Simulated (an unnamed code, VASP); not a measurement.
# MoSe2: VASP beside the unnamed code, part 2 of 2

Aim: how closely do two programs agree when they are given the same cell, functional and k mesh? The cell is taken from a series of runs on this material, whose earlier steps may have relaxed, scaled, displaced or heated it; both programs get it as it stands.

VASP 6.6.1 and the unnamed code.

So far: The structure; VASP: zone-centre phonons, LDA.

### Step 2. VASP: zone-centre phonons, LDA (continued)

Level of this step: LDA, no spin polarisation; plane waves and PAW (Mo_sv, Se) (VASP).

Numbers of over 12 decimals in the logs are rounded to 6 here.

Parts of OUTCAR (step 2):

```text
ion  position               nearest neighbor table
   1  0.333  0.667  0.250-   4 2.50   6 2.50   4 2.50   6 2.50   4 2.50   6 2.50
   2  0.667  0.333  0.750-   3 2.50   5 2.50   3 2.50   5 2.50   3 2.50   5 2.50
   3  0.333  0.667  0.621-   2 2.50   2 2.50   2 2.50
   4  0.667  0.333  0.121-   1 2.50   1 2.50   1 2.50
   5  0.333  0.667  0.879-   2 2.50   2 2.50   2 2.50
   6  0.667  0.333  0.379-   1 2.50   1 2.50   1 2.50

  LATTYP: Found a hexagonal cell.
 ALAT       =     3.2540467957
 C/A-ratio  =     3.9601610343

 Subroutine GETGRP returns: Found 24 space group operations
 (whereof 12 operations were pure point group operations)

The static configuration has the point symmetry D_3d.
 The point group associated with its full space group is D_6h.

 Found     24 irreducible k-points:

   k-points           NKPTS =     24   k-points in BZ     NKDIM =     24   number of bands    NBANDS=     32

   dimension x,y,z NGX =    24 NGY =   24 NGZ =   96
   dimension x,y,z NGXF=    48 NGYF=   48 NGZF=  192

   ENCUT  =  500.0 eV  36.75 Ry    6.06 a.u.   5.93  5.93 23.50*2*pi/ulx,y,z

   NELECT =      52.0000    total number of electrons

 k-points in reciprocal lattice and weights: Automatic mesh
   0.00000000  0.00000000  0.00000000       0.006
   0.11111111 -0.00000000  0.00000000       0.037
   0.22222222 -0.00000000  0.00000000       0.037
   0.33333333  0.00000000  0.00000000       0.037
   0.44444444 -0.00000000  0.00000000       0.037
   0.11111111  0.11111111  0.00000000       0.037
   0.22222222  0.11111111  0.00000000       0.074
   0.33333333  0.11111111  0.00000000       0.074
   0.44444444  0.11111111  0.00000000       0.037
[...]
0.33333333  0.22222222  0.50000000       0.074
   0.33333333  0.33333333  0.50000000       0.012

 average (electrostatic) potential at core
       1 -75.1596       2 -75.1596       3 -57.8362       4 -57.8362       5 -57.8362
       6 -57.8362

  Total       -0.0275266     -0.0275266      0.1033385      0.0000000      0.0000000      0.0000000
  in kB       -0.3732052     -0.3732052      1.4010635      0.0000000      0.0000000      0.0000000
  external PRESSURE =       0.2182177 kB  Pullay stress =       0.0000000 kB

  energy-cutoff  :      500.00
  volume of cell :      118.17
      direct lattice vectors                 reciprocal lattice vectors
     3.254046796  0.000000000  0.000000000     0.307309656  0.177425312  0.000000000
    -1.627023398  2.818087190  0.000000000     0.000000000  0.354850625  0.000000000
     0.000000000  0.000000000 12.886549324     0.000000000  0.000000000  0.077600293

 POSITION                                       TOTAL-FORCE (eV/Angst)
[...]
1.62702      0.93936      9.66491        -0.000000      0.000000      0.000000
     -0.00000      1.87872      8.00851         0.000000     -0.000000     -0.078425
      1.62702      0.93936      1.56523        -0.000000      0.000000     -0.078425
     -0.00000      1.87872     11.32132         0.000000      0.000000      0.078425
      1.62702      0.93936      4.87804        -0.000000      0.000000      0.078425
 -----------------------------------------------------------------------------------
    total drift:                               -0.000000      0.000000     -0.000000

 Eigenvectors and eigenvalues of the dynamical matrix
 ----------------------------------------------------

   1 f  =   10.739944 THz    67.481058 2PiTHz  358.245967 cm-1    44.416819 meV
             X         Y         Z           dx          dy          dz
     -0.000000  1.878725  3.221637     0.000000   -0.000000   -0.556484
      1.627023  0.939362  9.664912    -0.000000    0.000000    0.556484
     -0.000000  1.878725  8.008508     0.000000   -0.000000   -0.308485
      1.627023  0.939362  1.565234    -0.000000    0.000000    0.308485
     -0.000000  1.878725 11.321316     0.000000   -0.000000   -0.308485
      1.627023  0.939362  4.878041     0.000000    0.000000    0.308485

   2 f  =   10.634951 THz    66.821368 2PiTHz  354.743783 cm-1    43.982604 meV
             X         Y         Z           dx          dy          dz
     -0.000000  1.878725  3.221637    -0.000000    0.000000    0.557777
      1.627023  0.939362  9.664912    -0.000000    0.000000    0.557777
     -0.000000  1.878725  8.008508     0.000000   -0.000000   -0.307315
      1.627023  0.939362  1.565234     0.000000   -0.000000   -0.307315
     -0.000000  1.878725 11.321316     0.000000   -0.000000   -0.307315
      1.627023  0.939362  4.878041    -0.000000   -0.000000   -0.307315

   3 f  =    8.686690 THz    54.580082 2PiTHz  289.756784 cm-1    35.925246 meV
             X         Y         Z           dx          dy          dz
     -0.000000  1.878725  3.221637     0.310918   -0.463074    0.000000
      1.627023  0.939362  9.664912     0.310918   -0.463074    0.000000
     -0.000000  1.878725  8.008508    -0.171310    0.255145    0.000000
      1.627023  0.939362  1.565234    -0.171310    0.255145    0.000000
     -0.000000  1.878725 11.321316    -0.171310    0.255145   -0.000000
      1.627023  0.939362  4.878041    -0.171310    0.255145   -0.000000

   4 f  =    8.686690 THz    54.580082 2PiTHz  289.756784 cm-1    35.925246 meV
             X         Y         Z           dx          dy          dz
     -0.000000  1.878725  3.221637    -0.463074   -0.310918   -0.000000
      1.627023  0.939362  9.664912    -0.463074   -0.310918   -0.000000
     -0.000000  1.878725  8.008508     0.255145    0.171310   -0.000000
      1.627023  0.939362  1.565234     0.255145    0.171310   -0.000000
     -0.000000  1.878725 11.321316     0.255145    0.171310   -0.000000
      1.627023  0.939362  4.878041     0.255145    0.171310   -0.000000

   5 f  =    8.681416 THz    54.546946 2PiTHz  289.580870 cm-1    35.903436 meV
             X         Y         Z           dx          dy          dz
     -0.000000  1.878725  3.221637     0.311329   -0.463691   -0.000000
      1.627023  0.939362  9.664912    -0.311329    0.463691   -0.000000
     -0.000000  1.878725  8.008508     0.170933   -0.254586   -0.000000
      1.627023  0.939362  1.565234    -0.170933    0.254586   -0.000000
     -0.000000  1.878725 11.321316     0.170933   -0.254586    0.000000
      1.627023  0.939362  4.878041    -0.170933    0.254586   -0.000000

   6 f  =    8.681416 THz    54.546946 2PiTHz  289.580870 cm-1    35.903436 meV
             X         Y         Z           dx          dy          dz
     -0.000000  1.878725  3.221637    -0.463691   -0.311329    0.000000
      1.627023  0.939362  9.664912     0.463691    0.311329    0.000000
     -0.000000  1.878725  8.008508    -0.254586   -0.170933    0.000000
      1.627023  0.939362  1.565234     0.254586    0.170933    0.000000
     -0.000000  1.878725 11.321316    -0.254586   -0.170933    0.000000
      1.627023  0.939362  4.878041     0.254586    0.170933    0.000000

   7 f  =    7.380509 THz    46.373106 2PiTHz  246.187281 cm-1    30.523319 meV
             X         Y         Z           dx          dy          dz
     -0.000000  1.878725  3.221637    -0.000000   -0.000000   -0.000000
      1.627023  0.939362  9.664912     0.000000   -0.000000   -0.000000
     -0.000000  1.878725  8.008508    -0.000000    0.000000   -0.500000
      1.627023  0.939362  1.565234     0.000000    0.000000   -0.500000
     -0.000000  1.878725 11.321316     0.000000   -0.000000    0.500000
      1.627023  0.939362  4.878041    -0.000000   -0.000000    0.500000

   8 f  =    7.321720 THz    46.003720 2PiTHz  244.226274 cm-1    30.280185 meV
             X         Y         Z           dx          dy          dz
     -0.000000  1.878725  3.221637    -0.000000   -0.000000   -0.000000
      1.627023  0.939362  9.664912    -0.000000    0.000000    0.000000
     -0.000000  1.878725  8.008508     0.000000   -0.000000    0.500000
      1.627023  0.939362  1.565234     0.000000    0.000000   -0.500000
     -0.000000  1.878725 11.321316    -0.000000    0.000000   -0.500000
      1.627023  0.939362  4.878041    -0.000000   -0.000000    0.500000

   9 f  =    5.133800 THz    32.256619 2PiTHz  171.245147 cm-1    21.231683 meV
             X         Y         Z           dx          dy          dz
     -0.000000  1.878725  3.221637    -0.000000    0.000000   -0.000000
      1.627023  0.939362  9.664912    -0.000000   -0.000000   -0.000000
     -0.000000  1.878725  8.008508    -0.278719    0.415109    0.000000
      1.627023  0.939362  1.565234    -0.278719    0.415109    0.000000
     -0.000000  1.878725 11.321316     0.278719   -0.415109   -0.000000
      1.627023  0.939362  4.878041     0.278719   -0.415109    0.000000

  10 f  =    5.133800 THz    32.256619 2PiTHz  171.245147 cm-1    21.231683 meV
             X         Y         Z           dx          dy          dz
     -0.000000  1.878725  3.221637     0.000000   -0.000000    0.000000
      1.627023  0.939362  9.664912     0.000000    0.000000    0.000000
     -0.000000  1.878725  8.008508    -0.415109   -0.278719   -0.000000
      1.627023  0.939362  1.565234    -0.415109   -0.278719   -0.000000
     -0.000000  1.878725 11.321316     0.415109    0.278719    0.000000
      1.627023  0.939362  4.878041     0.415109    0.278719    0.000000

  11 f  =    5.084289 THz    31.945529 2PiTHz  169.593620 cm-1    21.026920 meV
             X         Y         Z           dx          dy          dz
     -0.000000  1.878725  3.221637    -0.000000   -0.000000    0.000000
      1.627023  0.939362  9.664912    -0.000000   -0.000000   -0.000000
     -0.000000  1.878725  8.008508    -0.278715    0.415112    0.000000
      1.627023  0.939362  1.565234     0.278715   -0.415112   -0.000000
     -0.000000  1.878725 11.321316     0.278715   -0.415112   -0.000000
      1.627023  0.939362  4.878041    -0.278715    0.415112   -0.000000

  12 f  =    5.084289 THz    31.945529 2PiTHz  169.593620 cm-1    21.026920 meV
             X         Y         Z           dx          dy          dz
     -0.000000  1.878725  3.221637     0.000000    0.000000   -0.000000
      1.627023  0.939362  9.664912     0.000000    0.000000    0.000000
     -0.000000  1.878725  8.008508    -0.415112   -0.278715   -0.000000
      1.627023  0.939362  1.565234     0.415112    0.278715    0.000000
     -0.000000  1.878725 11.321316     0.415112    0.278715   -0.000000
      1.627023  0.939362  4.878041    -0.415112   -0.278715   -0.000000

  13 f  =    1.129582 THz     7.097375 2PiTHz   37.678811 cm-1     4.671575 meV
             X         Y         Z           dx          dy          dz
     -0.000000  1.878725  3.221637     0.000000   -0.000000    0.436263
      1.627023  0.939362  9.664912    -0.000000    0.000000   -0.436263
     -0.000000  1.878725  8.008508    -0.000000    0.000000   -0.393494
      1.627023  0.939362  1.565234     0.000000   -0.000000    0.393494
     -0.000000  1.878725 11.321316    -0.000000    0.000000   -0.393494
      1.627023  0.939362  4.878041     0.000000   -0.000000    0.393494
    [... 43 further lines ...]
     -0.000000  1.878725 11.321316    -0.000000    0.000000    0.394408
      1.627023  0.939362  4.878041    -0.000000    0.000000    0.394408

 ELASTIC MODULI CONTR FROM IONIC RELAXATION (kBar)
 Direction    XX          YY          ZZ          XY          YZ          ZX
 --------------------------------------------------------------------------------
 XX        -401.0515   -238.7659   -864.9085      0.0000     -0.0000     -0.0000
 YY        -238.7659   -401.0515   -864.9085      0.0000     -0.0000      0.0000
 ZZ        -864.9085   -864.9085  -2338.3757      0.0000     -0.0000     -0.0000
 XY           0.0000      0.0000      0.0000    -81.1428      0.0000      0.0000
 YZ           0.0000     -0.0000     -0.0000      0.0000  -1198.6666      0.0000
 ZX          -0.0000     -0.0000     -0.0000     -0.0000      0.0000   -998.8764
 --------------------------------------------------------------------------------
```

This run has no spin polarisation, so a moment on Mo, if there is one, isn't seen.

### Step 3. The unnamed code: zone-centre phonons, LDA

The unnamed code runs on its PAW soft_1 files.

The same cell, functional (in two slightly different forms) and mesh now go to the unnamed code, which takes its cutoff from its data sets.

input.yaml reads:

```yaml
crystal:
  lattice:
    - [3.2540467957, 0.0, 0.0]
    - [-1.6270233979, 2.8180871902, 0.0]
    - [0.0, 0.0, 12.8865493242]
  atoms:
    - { symbol: Mo, position: [0.3333333333, 0.6666666667, 0.25] }
    - { symbol: Mo, position: [0.6666666667, 0.3333333333, 0.75] }
    - { symbol: Se, position: [0.3333333333, 0.6666666667, 0.6214625809] }
    - { symbol: Se, position: [0.6666666667, 0.3333333333, 0.1214625809] }
    - { symbol: Se, position: [0.3333333333, 0.6666666667, 0.8785374191] }
    - { symbol: Se, position: [0.6666666667, 0.3333333333, 0.3785374191] }
kpoints:
  mp_grid: { grid: [9, 9, 2] }
hamiltonian:
  xc: lda
  pseudopotentials: { kind: paw, paw: { folder: soft_1 }, xc_functional: pbe }
scf:
  occupations: { method: fixed }
output:
  eigenvalues: true
phonons:
  method: dfpt
```

The run is started by

```console
$ dft run input.yaml --threads 4 --pin off --max-ram 8192MiB --backend cpu --events-out ev --progress --plain --runs-dir out
```

What it wrote:

```text
Engine: dft, x86_64-unknown-linux-gnu
Pseudopotentials: kind: paw
Pseudopotential: Mo, paw, valence charge 14, recommended cutoff 420 eV (normal), soft_1/Mo.paw
Pseudopotential: Se, paw, valence charge 16, recommended cutoff 420 eV (normal), soft_1/Se.paw
Functional definition: SPW92
  exchange = slater_x
  correlation = pw_c
Crystal: 6 atoms, lattice volume = 118.172 Å³
Basis set: ecut = 420 eV, 2347 PW (Γ), exchange–correlation on 48×48×180 points (8 copies of the dense FFT grid, shifted against one another)
Bands: 56, of which v1, the nominal top of the filled ones, is band 46 counted from 1 (45 counted from 0)
Symmetry: 24 space group operations
k-points: 50 of 162 (irreducible under 2 space group operations, time reversal used)
Non-local potential: Mo, projectors of the file, l = 0: 3, l = 1: 2, l = 2: 2, l = 3: 1
Non-local potential: Se, projectors of the file, l = 0: 2, l = 1: 2, l = 2: 3, l = 3: 1
PAW form: soft (Blöchl's): semilocal exchange-correlation on the pseudo side does not see the compensation charge
PAW frozen core: Mo, regenerated for the run's functional, and the local potential with it (the file was generated under x = pbe(κ = 0.804, μ = 0.219515), c = pbe(β = 0.066725))
PAW frozen core: Se, regenerated for the run's functional, and the local potential with it (the file was generated under x = pbe(κ = 0.804, μ = 0.219515), c = pbe(β = 0.066725))
PAW one-centre angular grid: Mo, 590 points (default); XC on 64 Gauss nodes
PAW one-centre angular grid: Se, 590 points (default); XC on 64 Gauss nodes
Initial density: superposition of atomic densities (chi_scale 0.1, normalization cell, long waves kept (reshape's long-wave potential 0.09 eV rms))
Initial wavefunctions: pseudopotential atomic-orbital guess
Functional: x = slater, c = lda
SCF iter   1: F=—  HF=-31224.845161 eV  |F-HF|=—  |Δ(HF+E_count)|=         —  Δρ=4.36e-2  dr2=5.83e0  ethr=3.10e-3  ⟨swp⟩=4.8  Hψ=8588  notcnv=0  defer=302
preconditioner: auto → Resta (q_TF=auto, 2.617 Å⁻¹)  ε∞=6.3  [insulator: Δε(μ)=0.770 eV  Ē_g=8.896 eV  n_scr=40 (ndim 8)  ℏωp=20.5 eV  f_vac=0.017  ε∞_Penn≈6.3]
SCF iter   2: F=—  HF=-31223.691403 eV  |F-HF|=—  |Δ(HF+E_count)|=    1.15e0  Δρ=2.65e-2  dr2=1.50e0  ethr=3.10e-3  ⟨swp⟩=2.0  Hψ=3827  notcnv=0  defer=258
SCF iter   3: F=—  HF=-31223.277968 eV  |F-HF|=—  |Δ(HF+E_count)|=   4.13e-1  Δρ=1.22e-2  dr2=5.34e-1  ethr=1.63e-3  ⟨swp⟩=2.4  Hψ=4029  notcnv=0  defer=221
SCF iter   4: F=—  HF=-31223.208292 eV  |F-HF|=—  |Δ(HF+E_count)|=   6.97e-2  Δρ=3.33e-3  dr2=1.67e-2  ethr=5.80e-4  ⟨swp⟩=2.0  Hψ=3298  notcnv=0  defer=374
SCF iter   5: F=—  HF=-31223.205143 eV  |F-HF|=—  |Δ(HF+E_count)|=   3.15e-3  Δρ=7.27e-4  dr2=1.87e-3  ethr=1.81e-5  ⟨swp⟩=2.3  Hψ=4694  notcnv=0  defer=390
SCF iter   6: F=—  HF=-31223.205046 eV  |F-HF|=—  |Δ(HF+E_count)|=   9.66e-5  Δρ=2.56e-4  dr2=8.92e-5  ethr=2.03e-6  ⟨swp⟩=2.0  Hψ=4961  notcnv=0  defer=396
SCF iter   7: F=—  HF=-31223.204963 eV  |F-HF|=—  |Δ(HF+E_count)|=   8.24e-5  Δρ=1.01e-4  dr2=2.66e-5  ethr=9.70e-8  ⟨swp⟩=2.0  Hψ=4899  notcnv=0  defer=141
SCF iter   8: F=—  HF=-31223.204965 eV  |F-HF|=—  |Δ(HF+E_count)|=   1.46e-6  Δρ=3.78e-5  dr2=1.25e-6  ethr=2.89e-8  ⟨swp⟩=2.0  Hψ=3386  notcnv=0  defer=102
SCF iter   9: F=—  HF=-31223.204967 eV  |F-HF|=—  |Δ(HF+E_count)|=   1.59e-6  Δρ=6.77e-6  dr2=4.55e-8  ethr=1.35e-9  ⟨swp⟩=2.0  Hψ=3564  notcnv=0  defer=102
SCF iter  10: F=—  HF=-31223.204967 eV  |F-HF|=—  |Δ(HF+E_count)|=   3.63e-8  Δρ=2.05e-6  dr2=3.26e-9  ethr=4.95e-11  ⟨swp⟩=2.0  Hψ=3478  notcnv=0  defer=102
SCF iter  11: F=—  HF=-31223.204967 eV  |F-HF|=—  |Δ(HF+E_count)|=  7.49e-10  Δρ=5.03e-7  dr2=1.82e-10  ethr=3.54e-12  ⟨swp⟩=2.9  Hψ=4652  notcnv=0  defer=102
SCF iter  12: F=-31223.204967 eV  HF=-31223.204967 eV  |F-HF|=4.00e-11  |Δ(HF+E_count)|=  4.00e-11  Δρ=1.24e-7  dr2=4.02e-11  ethr=1.00e-12  ⟨swp⟩=13.5  Hψ=15538  notcnv=0
SCF 1 converged in 12 iterations: F = -31223.204967 eV  dr2 = 4.02e-11
  greatest PAW one-centre occupation: 1.000 electrons in one spin orbital (limit 2), on the Se atom at site 4 (counted from 0), in its partial waves of l = 2
DFPT response loops at Γ: preconditioner auto → Resta (q_TF=auto, 2.617 Å⁻¹)  ε∞=8.2 (no band partly filled); β = 1.00, the filter's whole step (`scf.mixing.beta` (0.50) is not read by the response loops at its default; to damp them type it under 1.00, their step now; it binds the ground state too); Broyden in place of MSR1
SCF converged after 12 iterations
Free energy (F): -31223.204967 eV
Harris-Foulkes:  -31223.204967 eV  (|F-HF|=4.00e-11)
Internal energy: -31223.204967 eV  (E = F + TS)
E sigma→0 (E₀):  -31223.204967 eV
Fermi energy:    12.186667 eV
--- Per-component energies (eV) ---
  E_band       = -1656.407133
  E_kinetic    = 1295.759798
  E_local      = -12638.939667  (includes V_loc(G=0)·N_el)
  E_nonlocal   = -1093.374507
  E_hartree    = 6344.711379
  E_xc         = -692.722592
  E_vxc        = -805.174695  (∫ρ·V_xc dr)
  E_paw        = -14383.433851  (= ΣΔE_a)
  E_vpaw       = -1104.099583  (= ΣTr[D̂ρ^β])
  E_aug_tail   = -0.001408  (compensation charges beyond the density's cutoff)
  E_ewald      = -10065.019189
  E_core_change = 9.815071  (= ΣΔE_core)
  E_smearing   = -0.000000  (= −TS)
  E_closure    = 0.000000  (closes the sum)
  Σ components = -31223.204967   (vs F -31223.204967, Δ=0.00e0)
--- Band table (eV; the first three rows and the last of 50) ---
  k-point 0: bands = [... 42 lower, 10.6917, 10.9897, 11.3737, 12.1867, 14.7758, 14.7758, 14.8435, 14.8435, ... 6 higher]
  k-point 1: bands = [... 42 lower, 10.6688, 10.6688, 11.9926, 11.9926, 14.7944, 14.7944, 14.7944, 14.7944, ... 6 higher]
  k-point 2: bands = [... 42 lower, 10.6663, 11.0335, 11.5945, 11.9003, 14.3453, 14.3880, 14.4855, 14.6010, ... 6 higher]
  k-point 49: bands = [... 42 lower, 10.3422, 10.3422, 11.2196, 11.2196, 13.4993, 13.4993, 14.2035, 14.2035, ... 6 higher]
--- Phonons (Γ-DFPT): 4 representative perturbations + reference, on 50 of 162 k-points (Σ response iterations 13) ---
  k mesh reduced under 2 symmetry operations, with k and −k counted as one. Each operation leaves every solved perturbation unchanged. A smaller set is not used because it would not reduce the number of displacements times k-points to solve
  ASR residual: 1.989e-4 → 0.000e0 eV/Å²; symmetrization residual: 2.471e-5 eV/Å²
  ASR residual per site (eV/Å²): 1.99e-4 1.99e-4 4.56e-5 4.56e-5 4.56e-5 4.56e-5
  Γ frequencies (cm⁻¹): 0.00 0.00 0.00 25.88 25.88 38.39 169.07 169.07 170.43 170.43 242.85 244.90 288.64 288.64 288.79 288.79 352.68 355.76
  non-analytic LO–TO correction: not included (Born effective charges unavailable; polar crystals: no LO–TO splitting at Γ)
```

Wall time 77 s (4 threads of Intel Xeon at 2.50GHz (Skylake/Cascade Lake), shared host); peak memory 1.3 GiB.

### Step 4. Differences

Known differences besides the potentials themselves: the two LDA forms differ slightly; fixed occupations in the unnamed code, narrow Gaussian smearing in VASP; the data sets hold 92 valence electrons in the unnamed code (on its PAW soft_1 files) and 52 in VASP; the cutoff is 420 eV in the unnamed code and 500 eV in VASP; VASP's log shows a relativistic correction to its local exchange, the unnamed code's none. Total energies have different zeros and are not compared.

The two programs side by side:

```csv
quantity,unnamed code,VASP,difference
optical mode 1 to 2 (cm⁻¹),25.9,25.6,+0.3
optical mode 3 (cm⁻¹),38.4,37.7,+0.7
optical mode 4 to 5 (cm⁻¹),169.1,169.6,-0.31 %
optical mode 6 to 7 (cm⁻¹),170.4,171.2,-0.48 %
optical mode 8 (cm⁻¹),242.8,244.2,-0.56 %
optical mode 9 (cm⁻¹),244.9,246.2,-0.52 %
optical mode 10 to 11 (cm⁻¹),288.6,289.6,-0.32 %
optical mode 12 to 13 (cm⁻¹),288.8,289.8,-0.33 %
optical mode 14 (cm⁻¹),352.7,354.7,-0.58 %
optical mode 15 (cm⁻¹),355.8,358.2,-0.69 %
```

Modes are paired by rising frequency, not by their patterns, so a pair may set unlike modes beside each other; they are those without the splitting of longitudinal modes.

### Step 5. Summary of results

```
r.m.s. difference of the optical zone-centre modes, each program's sorted by frequency (zone-centre phonons, LDA) : 1.2 cm⁻¹
difference in optical mode 15 (zone-centre phonons, LDA)                                                          : -0.7 %
```

What this shows: The r.m.s. difference of the optical zone-centre modes, each program's sorted by frequency is 1.2 cm⁻¹ (zone-centre phonons, LDA). The data sets hold unlike numbers of valence electrons (92 in the unnamed code and 52 in VASP), so part of the differences may come from the potentials. Among the rows given in per cent, the largest difference of the zone-centre phonons, LDA pair is in optical mode 15, -0.7 %. How closely two codes agree says nothing of how well the functional describes the real material.

[Lines on the potential files, build, host, timing and source positions are cut from VASP's logs without a mark.]

[Logs are printed without paths, hosts, clocks, repeated set-up lines and the standing remarks that a program may print on its own settings, such as how far it seeks lower states.]

[Hosts, paths, dates, database ids (printed as entryN), source tags and the programs' standing remarks are cut or masked in the printed files.]

[VASP runs that did not converge can be left out without a line of their own.]
